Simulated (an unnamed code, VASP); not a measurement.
## Mg3Fe in VASP and in the unnamed code

Contents of INCAR:

```
PREC = Accurate
ENCUT = 600
EDIFF = 1E-6
ISMEAR = -1
SIGMA = 0.05
LREAL = F
LASPH = T
NELM = 150
ALGO = Normal
ISIF = 3
LWAVE = F
LCHARG = F
ISPIN = 2
MAGMOM = 3 0 0 0
LORBIT = 11
LMAXMIX = 4
LDAU = T
LDAUTYPE = 2
LDAUL = 2 -1
LDAUU = 2 0
LDAUJ = 0 0
LDAUPRINT = 1
GGA = PE
IBRION = 2
NSW = 40
EDIFFG = -0.01
```

Contents of KPOINTS:

```
Automatic mesh
0
Gamma
  7 5 4
```

POSCAR

```
Mg3Fe
1.0
    2.9333910000      0.0000000000      0.0000000000
    0.0000000000      4.6695680000      0.0000000000
    0.0000000000      0.0000000000      5.1488220000
Fe Mg
1 3
Direct
    0.0000000000      0.0000000000      0.1588130000
    0.0000000000      0.5000000000      0.8578410000
    0.5000000000      0.5000000000      0.3201740000
    0.5000000000      0.0000000000      0.6631730000
```

File input.yaml:

```yaml
crystal:
  lattice:
    - [2.933391, 0.0, 0.0]
    - [0.0, 4.669568, 0.0]
    - [0.0, 0.0, 5.148822]
  atoms:
    - { symbol: Fe, position: [0.0, 0.0, 0.158813], spin: 3.0 }
    - { symbol: Mg, position: [0.0, 0.5, 0.857841] }
    - { symbol: Mg, position: [0.5, 0.5, 0.320174] }
    - { symbol: Mg, position: [0.5, 0.0, 0.663173] }
hamiltonian:
  xc: pbe
  pseudopotentials: { kind: paw }
  hubbard: { sites: [{ species: Fe, l: d, u_eff: 2.0 }] }
magnetization:
  spin_polarized: true
kpoints:
  mp_grid: { grid: [7, 5, 4] }
scf:
  occupations: { method: fermi_dirac, width: 0.05 }
output:
  forces: true
  stress: true
  eigenvalues: true
relax:
  f_tol: 0.01
  max_steps: 40
  cell: { stress_tol: 0.05 }
```

The cell comes from a database or a generator and needn't be the stable form of this composition.

Alike in both runs: task relaxation of cell and atoms; functional PBE; k mesh 7 × 5 × 4; occupations fermi-dirac, width 0.05 eV; collinear spin, ferromagnetic start; Hubbard terms Fe d U = 2 eV.

|  | VASP | unnamed code |
| --- | --- | --- |
| version | VASP 6.6.1 | unnamed code |
| potentials or method | VASP PAW PBE potentials, release 64 (Fe, Mg) | unnamed-code PAW |
| plane-wave cutoff (eV) | 600 | 420 |
| valence electrons in the cell | 14 | 46 |

|  | VASP | unnamed code | unnamed code less VASP |
| --- | --- | --- | --- |
| gap on the k mesh at the Fermi level, each at its own relaxed structure (eV) | none | none | - |
| net moment per atom (μB) | 0.71 | 0.70 | -0.008 |
| size of the moment on the site where the two differ most (μB) | 2.96 | 2.91 | -0.048 |
| relaxed volume (Å³/atom) | 19.46 | 19.59 | +0.134 |
| relaxed cell length with the largest relative difference (Å) | 4.869 | 4.884 | +0.0155 |
| energy change over the relaxation (meV/atom) | -33 | -39 | -6.4 |

Site moments also hang on the region over which each program counts them. The programs project onto different local orbitals, so the same U acts differently. A gap of «none» marks a metal or a gap that the smearing closes. The two sets of potentials don't hold the same shells in valence.

Caveats: the U is typed as a test and isn't derived for this compound; the magnetic or orbital state may not be the lowest (unnamed code); the plane-wave basis is chosen anew once the cell has moved, so the energies of steps on either side of that aren't comparable (unnamed code). The state reached can hang on the start; a lower one may exist.

Run times:

|  | VASP | unnamed code |
| --- | --- | --- |
| wall time | not given | 287 s |
| run on | 1 core | 2 threads |
| processor | Intel Xeon Platinum 8375C (Ice Lake) | Arm Neoverse V1 |
| launch command | `mpirun -np 1 vasp_std > vasp.out` | `dft run input.yaml --threads 2 --pin off --max-ram 5632MiB --backend cpu --events-out ev --progress --plain --runs-dir out` |

Each time is that of a single run on a host shared with other jobs, which can slow it. The unnamed code's time covers its whole relaxation, of 14 steps. The unnamed code was a development build.
